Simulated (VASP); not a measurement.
# Be24H47 (a cell with a defect) in VASP: further runs

Be24H47 (a cell with a defect) is run at these levels: HSE06; tasks: single point.

Program: VASP 6.6.1. These are calculated values, not measurements. Logs are shortened: lines on timing, memory, paths and dates and some standing lists are left out, and cuts for length are marked.

## (1) The cell of the first run

The cell holds a defect, 71 atoms: a = 11.555 Å, b = 8.530 Å, c = 9.625 Å, α = 78.80°, β = 46.40°, γ = 54.80°.

## (2) Single point, HSE06

POSCAR reads:

```
Be24H47
1.0
    0.0000000000      8.7573595500      7.5377721600
    3.9933261500      0.0000000000      7.5377721600
    3.9933261500      8.7573595500      0.0000000000
Be H
24 47
Direct
    0.1422901600      0.5826048300      0.3809029800
    0.3760624300      0.8781768100      0.6269944200
    0.6223021500      0.1265220800      0.8750625100
    0.8901202400      0.3626481500      0.1194790300
    0.1179676400      0.6272310900      0.8818283800
    0.3670036600      0.8969706800      0.1166696300
    0.6270269900      0.1207721800      0.3738064100
    0.8707249500      0.3827932000      0.6253147900
    0.0173575100      0.4718830000      0.6544776000
    0.2801605600      0.7208039900      0.8861356900
    0.5241808500      0.9731077100      0.1412536700
    0.7798240300      0.2117137700      0.3939543400
    0.1496563900      0.3580663800      0.0201120300
    0.2856613100      0.7003988700      0.3110112600
    0.6424437600      0.8583707700      0.5243955700
    0.8742002100      0.1282830700      0.7740197000
    0.1231517600      0.8942828400      0.2066220000
    0.3589150600      0.1429751700      0.4717106500
    0.6075944200      0.3915966800      0.7228510800
    0.8537390800      0.6368554200      0.9810540900
    0.2106823200      0.7891139700      0.6267054600
    0.4813391800      0.0277443000      0.8482916900
    0.8316632000      0.1684404800      0.0212011500
    0.9748495800      0.5291413500      0.3559899400
    0.1586799700      1.0249817300      0.2163207500
    0.4177181100      0.2447075200      0.4835155200
    0.6605702500      0.4956715100      0.7431586700
    0.9047031800      0.7354855800      1.0124582100
    0.0891924600      0.8018785400      0.3730999600
    0.2614761500      0.0911846500      0.6523615800
    0.5100493900      0.3405842500      0.9044648000
    0.7571976500      0.5721336100      0.1509822800
    0.2219943300      0.6161493400      0.6741611500
    0.5082238100      0.8482936100      0.9013400800
    0.7492321200      0.0806654200      0.1595382400
    1.0013430000      0.3527086700      0.4124002500
    0.0978581500      0.7528017000      0.9883911500
    0.3412371500      1.0085014500      0.2400556900
    0.5981313800      0.2549054000      0.4817470000
    0.8415659200      0.4937263900      0.7538193900
    0.1946918100      0.8216547600      0.4870408500
    0.4745670700      0.0338248500      0.7034898200
    0.7230926300      0.2840904800      0.9672947100
    0.9747842700      0.5262144000      0.2072114200
    0.2071799400      0.2981151300      0.4714060900
    0.4622184000      0.5370239200      0.7155007200
    0.7052787600      0.7827881500      0.9774316400
    0.9412261000      0.0050523000      0.2583634600
    0.0307585100      0.4702488500      0.7919296700
    0.2854046700      0.7171943700      0.0318704100
    0.5224362200      0.9685702800      0.2929363700
    0.7755803000      0.2134634000      0.5464075000
    0.0140310000      0.9912524600      0.8030476800
    0.3000955500      0.2114282200      0.0202967900
    0.7937992400      0.7153010600      0.5241690100
    0.1546069500      0.5089090800      0.2484736500
    0.3902612300      0.7623934800      0.5186698500
    0.6595128800      0.0016586100      0.7493821200
    0.9305226900      0.2323297700     -0.0055393500
   -0.0122665800      0.6501581200      0.5969171300
    0.2536881900      0.9016366900      0.8395396300
    0.5052172400      0.1492116600      0.0860054700
    0.7797445800      0.3752771300      0.3260879700
    0.2468900600      0.4148754000      0.8442378900
    0.4478704900      0.6902729300      0.1202544300
    0.7402689600      0.9094138300      0.3458193600
    0.9873314500      0.1686982900      0.5941914600
    0.1010726400      0.2552509000     -0.0083228500
    0.3402365700      0.5006926700      0.2903530600
    0.5891404900      0.7555411200      0.5033409800
    0.8342182200      0.0089047100      0.7567882700
```

INCAR.step1 reads:

```
PREC = Accurate ; ENCUT = 520
EDIFF = 1E-5 ; ISMEAR = 0
SIGMA = 0.01 ; LREAL = Auto
LASPH = T ; NELM = 100
ALGO = Normal ; ISIF = 2
LWAVE = T ; LCHARG = F
GGA = PE ; NELECT = 94.0
NBANDS = 88 ; LUSENCCL = F
```

INCAR.step2 reads:

```
PREC = Accurate ; ENCUT = 520
EDIFF = 1E-6 ; ISMEAR = 0
SIGMA = 0.01 ; LREAL = Auto
LASPH = T ; NELM = 100
ALGO = Normal ; ISIF = 2
LWAVE = F ; LCHARG = F
GGA = PE ; LHFCALC = T
HFSCREEN = 0.2079 ; PRECFOCK = Fast
ISTART = 1 ; NELECT = 94.0
NBANDS = 88 ; LUSENCCL = F
```

KPOINTS reads:

```
regular mesh
0
Gamma
  1 1 1
```

Potentials or basis: VASP PAW PBE potentials, release 64 (Be, H).

On the command line:

```
$ cat potpaw_PBE.64/Be/POTCAR potpaw_PBE.64/H/POTCAR > POTCAR
$ cp INCAR.step1 INCAR
$ mpirun -np 1 vasp_gam > vasp.out
$ cp INCAR.step2 INCAR
$ mpirun -np 1 vasp_gam > vasp.out
```

OUTCAR:

```text
PREC = Accurate
   ENCUT = 520
   EDIFF = 1E-6
   ISMEAR = 0
   LREAL = Auto
   LASPH = T
   NELM = 100
   ISIF = 2
   GGA = PE
   LHFCALC = T
   HFSCREEN = 0.2079
   PRECFOCK = Fast
   ISTART = 1
   NELECT = 94.0

 ion  position               nearest neighbor table
   1  0.142  0.583  0.381-  56 1.41  60 1.41  69 1.46  29 1.60  14 2.08   9 2.30
   2  0.376  0.878  0.627-  70 1.43  57 1.44  30 1.44  61 1.44
   3  0.622  0.127  0.875-  58 1.43  62 1.43  31 1.44  71 1.44  16 2.36  22 2.38
   4  0.890  0.363  0.119-  63 1.42  68 1.42  32 1.43  59 1.43
   5  0.118  0.627  0.882-  64 1.43  28 1.44  37 1.44  33 1.44  13 2.39
   6  0.367  0.897  0.117-  34 1.42  38 1.42  25 1.45  65 1.45  14 2.32  17 2.32  22 2.35
   7  0.627  0.121  0.374-  66 1.42  39 1.43  26 1.43  35 1.44
   8  0.871  0.383  0.625-  36 1.43  27 1.43  40 1.43  67 1.44  16 2.35
   9  0.017  0.472  0.654-  40 1.42  49 1.43  45 1.43  60 1.44   1 2.30
  10  0.280  0.721  0.886-  46 1.42  61 1.43  37 1.44  50 1.44
  11  0.524  0.973  0.141-  47 1.42  62 1.43  38 1.44  51 1.44
  12  0.780  0.212  0.394-  63 1.42  48 1.43  39 1.43  52 1.44
  13  0.150  0.358  0.020-  44 1.42  68 1.43  64 1.43  54 1.44   5 2.39
  14  0.286  0.700  0.311-  41 1.42  65 1.42  69 1.44  29 1.52   1 2.08   6 2.32  17 2.38
  15  0.642  0.858  0.524-  42 1.42  66 1.42  70 1.43  55 1.44
  16  0.874  0.128  0.774-  67 1.41  71 1.41  43 1.44  53 1.54  23 2.13   8 2.35   3 2.36
  17  0.123  0.894  0.207-  50 1.41  48 1.42  25 1.43  29 1.53   6 2.32  14 2.38
  18  0.359  0.143  0.472-  51 1.42  26 1.43  30 1.44  45 1.47
  19  0.608  0.392  0.723-  52 1.42  27 1.44  31 1.44  46 1.45
  20  0.854  0.637  0.981-  49 1.43  28 1.44  32 1.44  47 1.45
  21  0.211  0.789  0.627-  33 1.41  57 1.42  41 1.43  53 1.52
  22  0.481  0.028  0.848-  54 1.42  58 1.43  34 1.44  42 1.44   6 2.35   3 2.38
  23  0.832  0.168  0.021-  59 1.39  35 1.39  43 1.45  53 1.61  16 2.13
  24  0.975  0.529  0.356-  55 1.42  36 1.43  44 1.44  56 1.45
  25  0.159  0.025  0.216-  17 1.43   6 1.45
  26  0.418  0.245  0.484-   7 1.43  18 1.43
  27  0.661  0.496  0.743-   8 1.43  19 1.44
  28  0.905  0.735  0.012-   5 1.44  20 1.44
  29  0.089  0.802  0.373-  14 1.52  17 1.53   1 1.60
  30  0.261  0.091  0.652-  18 1.44   2 1.44
  31  0.510  0.341  0.904-   3 1.44  19 1.44
  32  0.757  0.572  0.151-   4 1.43  20 1.44
  33  0.222  0.616  0.674-  21 1.41   5 1.44
  34  0.508  0.848  0.901-   6 1.42  22 1.44
  35  0.749  0.081  0.160-  23 1.39   7 1.44
[... 15 lines left out ...]
  51  0.522  0.969  0.293-  18 1.42  11 1.44
  52  0.776  0.213  0.546-  19 1.42  12 1.44
  53  0.014  0.991  0.803-  21 1.52  16 1.54  23 1.61
  54  0.300  0.211  0.020-  22 1.42  13 1.44
  55  0.794  0.715  0.524-  24 1.42  15 1.44
  56  0.155  0.509  0.248-   1 1.41  24 1.45
  57  0.390  0.762  0.519-  21 1.42   2 1.44
  58  0.660  0.002  0.749-   3 1.43  22 1.43
  59  0.931  0.232  0.994-  23 1.39   4 1.43
[... 10 lines left out ...]
  70  0.589  0.756  0.503-   2 1.43  15 1.43
  71  0.834  0.009  0.757-  16 1.41   3 1.44

  LATTYP: Found a face centered orthorhombic cell.
 ALAT       =     7.9866523000
 B/A-ratio  =     1.8875924172
 C/A-ratio  =     2.1929988238

  Lattice vectors:

 A1 = (   0.0000000000,   8.7573595500,   7.5377721600)
 A2 = (  -3.9933261500,   8.7573595500,   0.0000000000)
 A3 = (  -3.9933261500,   0.0000000000,   7.5377721600)

Analysis of symmetry for initial positions (statically):
=====================================================================
 Subroutine PRICEL returns:
 Original cell was already a primitive cell.

 Routine SETGRP: Setting up the symmetry group for a
 face centered orthorhombic supercell.

 Subroutine GETGRP returns: Found  1 space group operations
 (whereof  1 operations were pure point group operations)
 out of a pool of  8 trial point group operations.
[... 204 lines left out ...]
 ===========================================

 Found      1 irreducible k-points:

 Following reciprocal coordinates:
            Coordinates               Weight
  0.000000  0.000000  0.000000      1.000000
   k-points           NKPTS =      1   k-points in BZ     NKDIM =      1   number of bands    NBANDS=     88
   number of dos      NEDOS =    301   number of ions     NIONS =     71
   total plane-waves  NPLWV = 414720
   dimension x,y,z NGX =    90 NGY =   64 NGZ =   72
   dimension x,y,z NGXF=   180 NGYF=  128 NGZF=  144
   ions per type =              24  47
   NGX,Y,Z   is equivalent  to a cutoff of  12.95, 12.47, 12.44 a.u.
   NGXF,Y,Z  is equivalent  to a cutoff of  25.90, 24.95, 24.87 a.u.
 SYSTEM =  unknown system
   PREC   = accura    normal or accurate (medium, high low for compatibility)
   ISTART =      1    job   : 0-new  1-cont  2-samecut
   ICHARG =      0    charge: 1-file 2-atom 10-const
   ISPIN  =      1    spin polarized calculation?
   LNONCOLLINEAR =      F non collinear calculations
   LSORBIT =      F    spin-orbit coupling
   LASPH  =      T    aspherical Exc in radial PAW
   ENCUT  =  520.0 eV  38.22 Ry    6.18 a.u.  21.48 15.86 17.90*2*pi/ulx,y,z
   NELM   =    100;   NELMIN=  2; NELMDL=  0     # of ELM steps
   EDIFF  = 0.1E-05   stopping-criterion for ELM
   LREAL  =      T    real-space projection
   EDIFFG = 0.1E-04   stopping-criterion for IOM
   NSW    =      0    number of steps for IOM
   IBRION =     -1    ionic relax: 0-MD 1-quasi-New 2-CG
   NFREE  =      0    steps in history (QN), initial steepest desc. (CG)
   ISIF   =      2    stress and relaxation
   ISYM   =      3    0-nonsym 1-usesym 2-fastsym
   POTIM  = 0.5000    time-step for ionic-motion
   TEBEG  =    0.0;   TEEND  =   0.0 temperature during run
   PSTRESS=    0.0 pullay stress
   NELECT =      94.0000    total number of electrons
   NUPDOWN=      -1.0000    fix difference up-down
   EMIN   =  10.00;   EMAX   =-10.00  energy-range for DOS
   EFERMI =   0.00;   METHOD = LEGACY
   ISMEAR =     0;   SIGMA  =   0.01  broadening in eV -4-tet -1-fermi 0-gaus
   EFERMI_NEDOS =   21; number of points for ismear=-14 and -15
   IALGO  =     38    algorithm
   IMIX   =      1    mixing-type and parameters
     AMIX     =   0.40;   BMIX     =  1.00
     AMIX_MAG =   1.60;   BMIX_MAG =  1.00
  volume/ion in A,a.u.               =       7.43        50.11
  Fermi-wavevector in a.u.,A,eV,Ry     =   0.921419  1.741229 11.551521  0.849013
  Thomas-Fermi vector in A             =   2.046833
   LORBIT       =      0    0 simple, 1 ext, 2 COOP (PROOUT), +10 PAW based schemes
   GGA     = PE    functional components
   LHFCALC =     T    Hartree Fock is set to
   PRECFOCK=fast      Normal, Fast or Accurate (Low or Medium for compatibility)
   ENCUT4O =  -1.0   cutoff for four orbital integrals eV
   NKREDX  =     1    reduce k-point grid by
   NKREDY  =     1    reduce k-point grid by
   NKREDZ  =     1    reduce k-point grid by
   AEXX    =    0.2500 exact exchange contribution
   HFSCREEN=    0.2079 screening length (either q_TF or 0.3 A-1)
   HFSCREENC=   0.2079 screening length for correlation (either q_TF or 0.3 A-1)
   ENCUTFOCK=  -1.0 apply spherical cutoff to Coloumb kernel
   IVDW    =     0    specifies the selected vdW correction
   LEPSILON=     F    determine dielectric tensor
   LRPA    =     F    only Hartree local field effects (RPA)
 non-spin polarized calculation
 Gauss-broadening in eV      SIGMA  =   0.01
  energy-cutoff  :      520.00
  volume of cell :      527.21
 maximum number of plane-waves:      7102
 NGX is ok and might be reduce to    90
  NGX = 48; NGY = 32; NGZ = 36

 number of electron      94.0000000 magnetization

 Free energy of the ion-electron system (eV)
  ---------------------------------------------------
  ext. energy  EPLUGINS =         0.00000000
  ---------------------------------------------------
  free energy    TOTEN  =      -280.28839993 eV

  energy without entropy =     -280.28839993  energy(sigma->0) =     -280.28839993

 E-fermi :  -2.5361     XC(G=0):  -6.9299

 val. band max:       -2.6414713433   @ k =   0.0000   0.0000   0.0000
 cond. band min:       3.8505429907   @ k =   0.0000   0.0000   0.0000
 fundamental gap:      6.4920143340
 Fermi energy:        -2.5361483117

 k-point     1 :       0.0000    0.0000    0.0000
  band No.  band energies     occupation
      1     -10.3688      2.00000
      2      -9.0184      2.00000
      3      -8.7888      2.00000
      4      -8.6023      2.00000
      5      -8.3097      2.00000
      6      -7.9721      2.00000
[... 51 lines left out ...]
     58       5.2520      0.00000
     59       5.3587      0.00000
 [bands above 59 left out]

------------------------ aborting loop because EDIFF is reached ----------------------------------------

  FORCE on cell =-STRESS in cart. coord.  units (eV):
  Direction    XX          YY          ZZ          XY          YZ          ZX
  --------------------------------------------------------------------------------------
  -------------------------------------------------------------------------------------
  Total        0.3384286     -5.8537573      0.0605051     -0.2494303     -0.3931375     -0.6821831
  in kB        1.0284818    -17.7895241      0.1838747     -0.7580167     -1.1947420     -2.0731491
  external PRESSURE =      -5.5257225 kB  Pullay stress =       0.0000000 kB

 VOLUME and BASIS-vectors are now :
 -----------------------------------------------------------------------------
  energy-cutoff  :      520.00
  volume of cell :      527.21
      direct lattice vectors                 reciprocal lattice vectors
     0.000000000  8.757359550  7.537772160    -0.125208906  0.057094835  0.066332597
     3.993326150  0.000000000  7.537772160     0.125208906 -0.057094835  0.066332597
     3.993326150  8.757359550  0.000000000     0.125208906  0.057094835 -0.066332597

 POSITION                                       TOTAL-FORCE (eV/Angst)
 -----------------------------------------------------------------------------------
      3.84760      4.58179      5.46409        -0.004903      0.012968      0.056814
      6.01064      8.78413      9.45417         0.004719      0.009805      0.005864
      3.99965     13.11296      5.64447         0.009483      0.015999      0.002213
      1.92529      8.84142      9.44308         0.011019      0.001593     -0.018018
      6.02617      8.75557      5.61714         0.000377      0.000803     -0.005436
      4.04780      4.23570      9.52755        -0.006621      0.008720      0.016059
[... 63 lines left out ...]
      5.02713      9.56725     10.13590         0.152610     -0.012361      0.048279
      3.05766     13.93302      6.35527         0.156413     -0.009729      0.085641
 -----------------------------------------------------------------------------------
    total drift:                                0.000689      0.001318     -0.001075

  FREE ENERGIE OF THE ION-ELECTRON SYSTEM (eV)
  ---------------------------------------------------
  free  energy   TOTEN  =      -280.2883999336 eV

  energy  without entropy=     -280.2883999336  energy(sigma->0) =     -280.28839993
```

Wall time 2 min (1 × NVIDIA H100 80GB with 1 thread of Intel Xeon Platinum 8481C at 2.70GHz (Sapphire Rapids), shared host); peak memory 1.5 GiB.

Results:

```yaml
Free_energy: -280.2884 eV
Largest_force: 0.186 eV/Å
```

Forces on the atoms (eV/Å):
```
Be  -0.005  0.013  0.057
Be   0.005  0.010  0.006
Be   0.009  0.016  0.002
Be   0.011  0.002 -0.018
Be   0.000  0.001 -0.005
Be  -0.007  0.009  0.016
Be   0.021 -0.039  0.000
Be   0.005 -0.008 -0.006
Be   0.045  0.032 -0.001
Be   0.049  0.034  0.009
Be   0.056  0.038 -0.006
Be   0.067  0.020 -0.026
Be  -0.051  0.028 -0.002
Be  -0.005  0.084 -0.018
Be  -0.050  0.025  0.014
Be  -0.054  0.057  0.003
Be   0.023 -0.052 -0.034
Be   0.038 -0.023  0.010
Be   0.048 -0.035  0.001
Be   0.051 -0.030 -0.001
Be  -0.129 -0.076  0.014
Be  -0.051 -0.032  0.007
Be   0.006 -0.058  0.004
Be  -0.041 -0.048 -0.018
H   -0.151  0.036 -0.092
H   -0.141  0.022 -0.066
H   -0.152  0.016 -0.049
H   -0.152 -0.005 -0.044
H   -0.079 -0.021  0.069
H   -0.155  0.000  0.048
H   -0.151 -0.004  0.048
H   -0.136  0.023  0.056
H    0.133  0.019  0.090
H    0.169  0.002  0.046
H    0.069  0.000  0.153
H    0.156 -0.006  0.053
H   -0.155 -0.005  0.045
H   -0.163 -0.020  0.043
H   -0.149  0.004  0.034
H   -0.152 -0.011  0.065
H   -0.115  0.055 -0.037
H   -0.070  0.124 -0.008
H   -0.101  0.082 -0.004
H   -0.060  0.122  0.012
H    0.064  0.116 -0.034
H    0.074  0.115 -0.003
H    0.070  0.110  0.014
H    0.032  0.100  0.114
H    0.063 -0.133 -0.021
H    0.085 -0.113  0.012
H    0.071 -0.115  0.010
H    0.069 -0.119  0.012
H   -0.038 -0.043 -0.019
H   -0.066 -0.119 -0.002
H   -0.079 -0.110 -0.010
H    0.160  0.087 -0.039
H    0.134  0.011 -0.078
H    0.157  0.002 -0.050
H    0.085 -0.020 -0.143
H   -0.171 -0.008 -0.023
H   -0.151 -0.012 -0.051
H   -0.154 -0.012 -0.056
H   -0.136 -0.024 -0.053
H    0.156 -0.010 -0.057
H    0.161 -0.020 -0.064
H    0.163  0.007 -0.047
H    0.167  0.003 -0.083
H    0.160 -0.002  0.047
H    0.129 -0.068  0.017
H    0.153 -0.012  0.048
H    0.156 -0.010  0.086
```

Caveat: the k points lie up to 0.96 Å⁻¹ apart, too coarse for converged energies, forces and pressures; the cell carries a net charge on a neutralising background, which shifts energy and pressure; the cell is charged against a uniform background, so pressure and absolute levels hang on convention; the PAW data sets were made with another functional, which shifts forces and pressure a little.

[end of part 1 of 3]
